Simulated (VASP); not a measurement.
# TiOs (an interface model) in VASP: single point with PBEsol

Aim: the single point of TiOs (an interface model) with PBEsol.

Program: VASP 6.6.1. These are calculated values, not measurements. Logs are shortened: lines on timing, memory, paths and dates and some standing lists are left out, and cuts for length are marked.

## Step 1: The cell of the first run

The cell holds layers of an interface, 8 atoms: a = 2.868 Å, b = 2.868 Å, c = 21.678 Å, α = 90.00°, β = 59.81°, γ = 120.00°.

## Step 2: Single point, PBEsol

INCAR

```
PREC = Accurate ; ENCUT = 520
EDIFF = 1E-6 ; ISMEAR = 0
SIGMA = 0.1 ; LREAL = False
LASPH = True ; NELM = 100
ALGO = Normal ; ISIF = 2
LWAVE = False ; LCHARG = False
GGA = PS ; NBANDS = 50
```

KPOINTS

```
Automatic mesh
0
Gamma
  12 12 2
```

POSCAR

```
TiOs
1.0
    2.8675506126     -0.0002095741     -0.0456277229
   -1.4339568027      2.4836860382      0.0000000000
   11.1801698466      6.4548740704     17.4146890058
Ti Os
4 4
Direct
    0.4893146746      0.2446573373      0.0260604547
    0.4725090061      0.2362545030      0.1553931549
    0.4796404995      0.2398202497      0.2912220103
    0.4628348310      0.2314174155      0.4205547106
    0.3855965933      0.1927982966      0.5419122003
    0.4612750483      0.2306375242      0.6629554228
    0.4908744572      0.2454372286      0.7836597425
    0.5665529123      0.2832764561      0.9047029649
```

Potentials or basis: VASP PAW PBE potentials, release 64 (Ti_sv, Os).

Launch:

```
$ cat potpaw_PBE.64/Ti_sv/POTCAR potpaw_PBE.64/Os/POTCAR > POTCAR
$ mpirun -np 1 vasp_std > vasp.out
```

OUTCAR:

```text
PREC = Accurate
   ENCUT = 520
   EDIFF = 1E-6
   ISMEAR = 0
   LREAL = False
   LASPH = True
   NELM = 100
   ISIF = 2
   GGA = PS

 ion  position               nearest neighbor table
   1  0.489  0.245  0.026-   8 2.52   2 2.78   8 2.82   8 2.82   2 2.84   2 2.84
   2  0.473  0.236  0.155-   1 2.78   1 2.84   1 2.84   3 2.89   3 2.89
   3  0.480  0.240  0.291-   4 2.78   4 2.84   4 2.84   2 2.89   2 2.89
   4  0.463  0.231  0.421-   5 2.52   3 2.78   5 2.82   5 2.82   3 2.84   3 2.84
   5  0.386  0.193  0.542-   4 2.52   6 2.69   6 2.69   6 2.74   4 2.82   4 2.82
   6  0.461  0.231  0.663-   7 2.66   5 2.69   5 2.69   7 2.72   7 2.72   5 2.74
   7  0.491  0.245  0.784-   6 2.66   8 2.69   8 2.69   6 2.72   6 2.72   8 2.74
   8  0.567  0.283  0.905-   1 2.52   7 2.69   7 2.69   7 2.74   1 2.82   1 2.82

  LATTYP: Found a base centered monoclinic cell.
 ALAT       =     4.9673720765
 B/A-ratio  =     0.5773502692
 C/A-ratio  =     3.5833891486
 COS(beta)  =    -0.1300262891

  Lattice vectors:

 A1 = (   2.8675506126,  -0.0002095741,  -0.0456277229)
 A2 = (   1.4335938099,   2.4834764641,  -0.0456277229)
 A3 = (  -1.7232634209,  -0.9949265996,  17.6884553432)

Analysis of symmetry for initial positions (statically):
=====================================================================
 Subroutine PRICEL returns:
 Original cell was already a primitive cell.

 Routine SETGRP: Setting up the symmetry group for a
 base centered monoclinic supercell.

 Subroutine GETGRP returns: Found  4 space group operations
 (whereof  2 operations were pure point group operations)
 out of a pool of  4 trial point group operations.

The static configuration has the point symmetry C_1h.
 The point group associated with its full space group is C_2h.

Analysis of symmetry for dynamics (positions and initial velocities):
=====================================================================
 Subroutine PRICEL returns:
 Original cell was already a primitive cell.

 Routine SETGRP: Setting up the symmetry group for a
 base centered monoclinic supercell.

 Subroutine GETGRP returns: Found  4 space group operations
 (whereof  2 operations were pure point group operations)
 out of a pool of  4 trial point group operations.

The dynamic configuration has the point symmetry C_1h.
 The point group associated with its full space group is C_2h.

 Subroutine INISYM returns: Found  4 space group operations
 (whereof  2 operations are pure point group operations),
 and found     1 'primitive' translations

----------------------------------------------------------------------------------------

                                     Primitive cell

  volume of cell :     125.7132

  direct lattice vectors                    reciprocal lattice vectors
     2.867550613 -0.000209574 -0.045627723     0.344057996  0.198641976 -0.294512051
    -1.433956803  2.483686038  0.000000000    -0.002313771  0.401291522 -0.147256025
    11.180169847  6.454874070 17.414689006     0.000901456  0.000520456  0.056651146

  length of vectors
     2.867913606  2.867913605 21.677937869     0.494542098  0.427462953  0.056660708

  position of ions in fractional coordinates (direct lattice)
     0.489314675  0.244657337  0.026060455
     0.472509006  0.236254503  0.155393155
     0.479640500  0.239820250  0.291222010
     0.462834831  0.231417415  0.420554711
     0.385596593  0.192798297  0.541912200
     0.461275048  0.230637524  0.662955423
     0.490874457  0.245437229  0.783659742
     0.566552912  0.283276456  0.904702965

  ion indices of the primitive-cell ions
   primitive index   ion index
                 1           1
                 2           2
                 3           3
                 4           4
                 5           5
                 6           6
                 7           7
                 8           8

----------------------------------------------------------------------------------------

 KPOINTS: Automatic mesh

Automatic generation of k-mesh.
 Grid dimensions read from file:
 generate k-points for:   12   12    2

 Generating k-lattice:

  Cartesian coordinates                     Fractional coordinates (reciprocal lattice)
     0.028671500  0.016553498 -0.024542671     0.083333333 -0.000000000  0.000000000
    -0.000192814  0.033440960 -0.012271335     0.000000000  0.083333333  0.000000000
     0.000450728  0.000260228  0.028325573     0.000000000  0.000000000  0.500000000

  Length of vectors
     0.041211842  0.035621913  0.028330354

  Shift w.r.t. Gamma in fractional coordinates (k-lattice)
     0.000000000  0.000000000  0.000000000

 Subroutine IBZKPT returns following result:
 ===========================================

 Found     86 irreducible k-points:

 Following reciprocal coordinates:
            Coordinates               Weight
  0.000000  0.000000  0.000000      1.000000
  0.083333  0.000000  0.000000      2.000000
  0.166667  0.000000  0.000000      2.000000
  0.250000  0.000000 -0.000000      2.000000
  0.333333  0.000000  0.000000      2.000000
  0.416667  0.000000  0.000000      2.000000
[... 16 lines left out ...]
  0.166667  0.250000  0.000000      4.000000
  0.250000  0.250000  0.000000      4.000000
 [... further k-points ...]
   k-points           NKPTS =     86   k-points in BZ     NKDIM =     86   number of bands    NBANDS=     50
   number of dos      NEDOS =    301   number of ions     NIONS =      8
   total plane-waves  NPLWV =  93312
   dimension x,y,z NGX =    24 NGY =   24 NGZ =  162
   dimension x,y,z NGXF=    48 NGYF=   48 NGZF=  324
   ions per type =               4   4
   NGX,Y,Z   is equivalent  to a cutoff of  13.91, 13.91, 12.42 a.u.
   NGXF,Y,Z  is equivalent  to a cutoff of  27.82, 27.82, 24.85 a.u.
 SYSTEM =  unknown system
   PREC   = accura    normal or accurate (medium, high low for compatibility)
   ISTART =      0    job   : 0-new  1-cont  2-samecut
   ICHARG =      2    charge: 1-file 2-atom 10-const
   ISPIN  =      1    spin polarized calculation?
   LNONCOLLINEAR =      F non collinear calculations
   LSORBIT =      F    spin-orbit coupling
   LASPH  =      T    aspherical Exc in radial PAW
   ENCUT  =  520.0 eV  38.22 Ry    6.18 a.u.   5.33  5.33 40.31*2*pi/ulx,y,z
   NELM   =    100;   NELMIN=  2; NELMDL= -5     # of ELM steps
   EDIFF  = 0.1E-05   stopping-criterion for ELM
   LREAL  =      F    real-space projection
   EDIFFG = 0.1E-04   stopping-criterion for IOM
   NSW    =      0    number of steps for IOM
   IBRION =     -1    ionic relax: 0-MD 1-quasi-New 2-CG
   NFREE  =      0    steps in history (QN), initial steepest desc. (CG)
   ISIF   =      2    stress and relaxation
   ISYM   =      2    0-nonsym 1-usesym 2-fastsym
   POTIM  = 0.5000    time-step for ionic-motion
   TEBEG  =    0.0;   TEEND  =   0.0 temperature during run
   PSTRESS=    0.0 pullay stress
   NELECT =      80.0000    total number of electrons
   NUPDOWN=      -1.0000    fix difference up-down
   EMIN   =  10.00;   EMAX   =-10.00  energy-range for DOS
   EFERMI =   0.00;   METHOD = LEGACY
   ISMEAR =     0;   SIGMA  =   0.10  broadening in eV -4-tet -1-fermi 0-gaus
   EFERMI_NEDOS =   21; number of points for ismear=-14 and -15
   IALGO  =     38    algorithm
   IMIX   =      4    mixing-type and parameters
     AMIX     =   0.40;   BMIX     =  1.00
     AMIX_MAG =   1.60;   BMIX_MAG =  1.00
  volume/ion in A,a.u.               =      15.71       106.04
  Fermi-wavevector in a.u.,A,eV,Ry     =   1.408136  2.660991 26.978267  1.982847
  Thomas-Fermi vector in A             =   2.530324
   LORBIT       =      0    0 simple, 1 ext, 2 COOP (PROOUT), +10 PAW based schemes
   GGA     = PS    functional components
   LHFCALC =     F    Hartree Fock is set to
   AEXX    =    0.0000 exact exchange contribution
   IVDW    =     0    specifies the selected vdW correction
   LEPSILON=     F    determine dielectric tensor
   LRPA    =     F    only Hartree local field effects (RPA)
 non-spin polarized calculation
 Gauss-broadening in eV      SIGMA  =   0.10
  energy-cutoff  :      520.00
  volume of cell :      125.71
 maximum number of plane-waves:      3426
 NGX is ok and might be reduce to    24
   NGX = 11   NGY = 11   NGZ = 81

 number of electron      79.9999999 magnetization

 Free energy of the ion-electron system (eV)
  ---------------------------------------------------
  ext. energy  EPLUGINS =         0.00000000
  ---------------------------------------------------
  free energy    TOTEN  =       -81.17967581 eV

  energy without entropy =      -81.12883002  energy(sigma->0) =      -81.15425292

 E-fermi :   8.3707     XC(G=0): -12.7876

 val. band max:        8.3657743193   @ k =   0.1667   0.0833   0.0000
 cond. band min:       8.3773665379   @ k =   0.1667   0.1667   0.5000
 fundamental gap:      0.0115922186
 Fermi energy:         8.3707414307

 k-point     1 :       0.0000    0.0000    0.0000
  band No.  band energies     occupation
      1     -47.9800      2.00000
      2     -47.9592      2.00000
      3     -47.8910      2.00000
      4     -47.8503      2.00000
      5     -24.6025      2.00000
      6     -24.4405      2.00000
[... 42 lines left out ...]
     49       9.4364      0.00000
     50       9.4606      0.00000

 k-point     2 :       0.0833    0.0000    0.0000
  band No.  band energies     occupation
      1     -47.9717      2.00000
      2     -47.9517      2.00000
      3     -47.8855      2.00000
      4     -47.8457      2.00000
      5     -24.5881      2.00000
      6     -24.4339      2.00000
[... 42 lines left out ...]
     49       9.4901      0.00000
     50       9.5538      0.00000

 k-point     3 :       0.1667    0.0000    0.0000
  band No.  band energies     occupation
      1     -47.9486      2.00000
      2     -47.9311      2.00000
      3     -47.8707      2.00000
      4     -47.8333      2.00000
      5     -24.5489      2.00000
      6     -24.4201      2.00000
[... 1102 lines left out ...]
     49      10.2224      0.00000
     50      10.3797      0.00000

 k-point    24 :       0.2500    0.2500    0.0000
  band No.  band energies     occupation
      1     -47.8454      2.00000
      2     -47.8423      2.00000
      3     -47.8110      2.00000
      4     -47.7916      2.00000
      5     -24.5254      2.00000
      6     -24.5122      2.00000
[... 42 lines left out ...]
     49      10.5999      0.00000
     50      10.7050      0.00000

 [... further k-points ...]
[... 5 lines left out ...]
  --------------------------------------------------------------------------------------
  -------------------------------------------------------------------------------------
  Total      -11.4599590    -12.6202175     -0.2535375      1.0048133      0.1072170      0.1857037
  in kB     -146.0538071   -160.8409602     -3.2312615     12.8060502      1.3664492      2.3667392
  external PRESSURE =    -103.3753429 kB  Pullay stress =       0.0000000 kB

 VOLUME and BASIS-vectors are now :
 -----------------------------------------------------------------------------
  energy-cutoff  :      520.00
  volume of cell :      125.71
      direct lattice vectors                 reciprocal lattice vectors
     2.867550613 -0.000209574 -0.045627723     0.344057996  0.198641976 -0.294512051
    -1.433956803  2.483686038  0.000000000    -0.002313771  0.401291522 -0.147256025
    11.180169847  6.454874070 17.414689006     0.000901456  0.000520456  0.056651146

 POSITION                                       TOTAL-FORCE (eV/Angst)
 -----------------------------------------------------------------------------------
      1.34367      0.77577      0.43151         0.002158      0.001246     -0.014922
      2.75349      1.58973      2.68456        -0.000821     -0.000474     -0.006882
      4.28741      2.47534      5.04966         0.000821      0.000474      0.006882
      5.69723      3.28930      7.30271        -0.002158     -0.001246      0.014922
      6.88792      3.97674      9.41964        -0.000235     -0.000136     -0.023155
      8.40396      4.85203     11.52412         0.008090      0.004670     -0.009803
      9.81711      5.66791     13.62479        -0.008090     -0.004670      0.009803
     11.33315      6.54319     15.72927         0.000235      0.000136      0.023155
 -----------------------------------------------------------------------------------
    total drift:                               -0.000011     -0.000006      0.000053

  FREE ENERGIE OF THE ION-ELECTRON SYSTEM (eV)
  ---------------------------------------------------
  free  energy   TOTEN  =       -81.1796758073 eV

  energy  without entropy=      -81.1288300232  energy(sigma->0) =      -81.15425292
```

It took 22 min on 1 thread of Intel Xeon Platinum 8488C (Sapphire Rapids), shared host; peak memory 0.55 GiB.

Results:

```yaml
Free_energy: -81.1797 eV
Pressure: -10.3 GPa
Largest_force: 0.023 eV/Å
Band_gap_on_the_k_mesh: zero (band 40 reaches 9.10 eV, above the bottom of band 41 at 8.14 eV)
```

Forces on the atoms (eV/Å):
```
Ti   0.002  0.001 -0.015
Ti  -0.001  0.000 -0.007
Ti   0.001  0.000  0.007
Ti  -0.002 -0.001  0.015
Os   0.000  0.000 -0.023
Os   0.008  0.005 -0.010
Os  -0.008 -0.005  0.010
Os   0.000  0.000  0.023
```

Levels at points of the mesh, in eV from the Fermi level:
```csv
k point,band 38,band 39,band 40,band 41,band 42,band 43
"(0.00, 0.00, 0.00)",-0.23,-0.19,-0.10,-0.01,0.21,0.25
"(0.50, 0.00, 0.00)",-0.05,0.50,0.64,0.88,1.08,1.09
"(0.00, 0.50, 0.00)",0.21,0.50,0.73,1.06,1.17,1.32
"(0.00, 0.00, 0.50)",-0.23,-0.18,-0.09,-0.06,0.25,0.43
"(0.50, 0.00, 0.50)",-0.02,0.09,0.73,0.74,0.89,1.51
"(0.00, 0.50, 0.50)",0.23,0.28,0.66,0.89,1.04,1.54
```

Caveat: the PAW data sets were made with another functional, which shifts forces and pressure a little; spin-orbit coupling is left out, which moves the levels of the heavy elements.
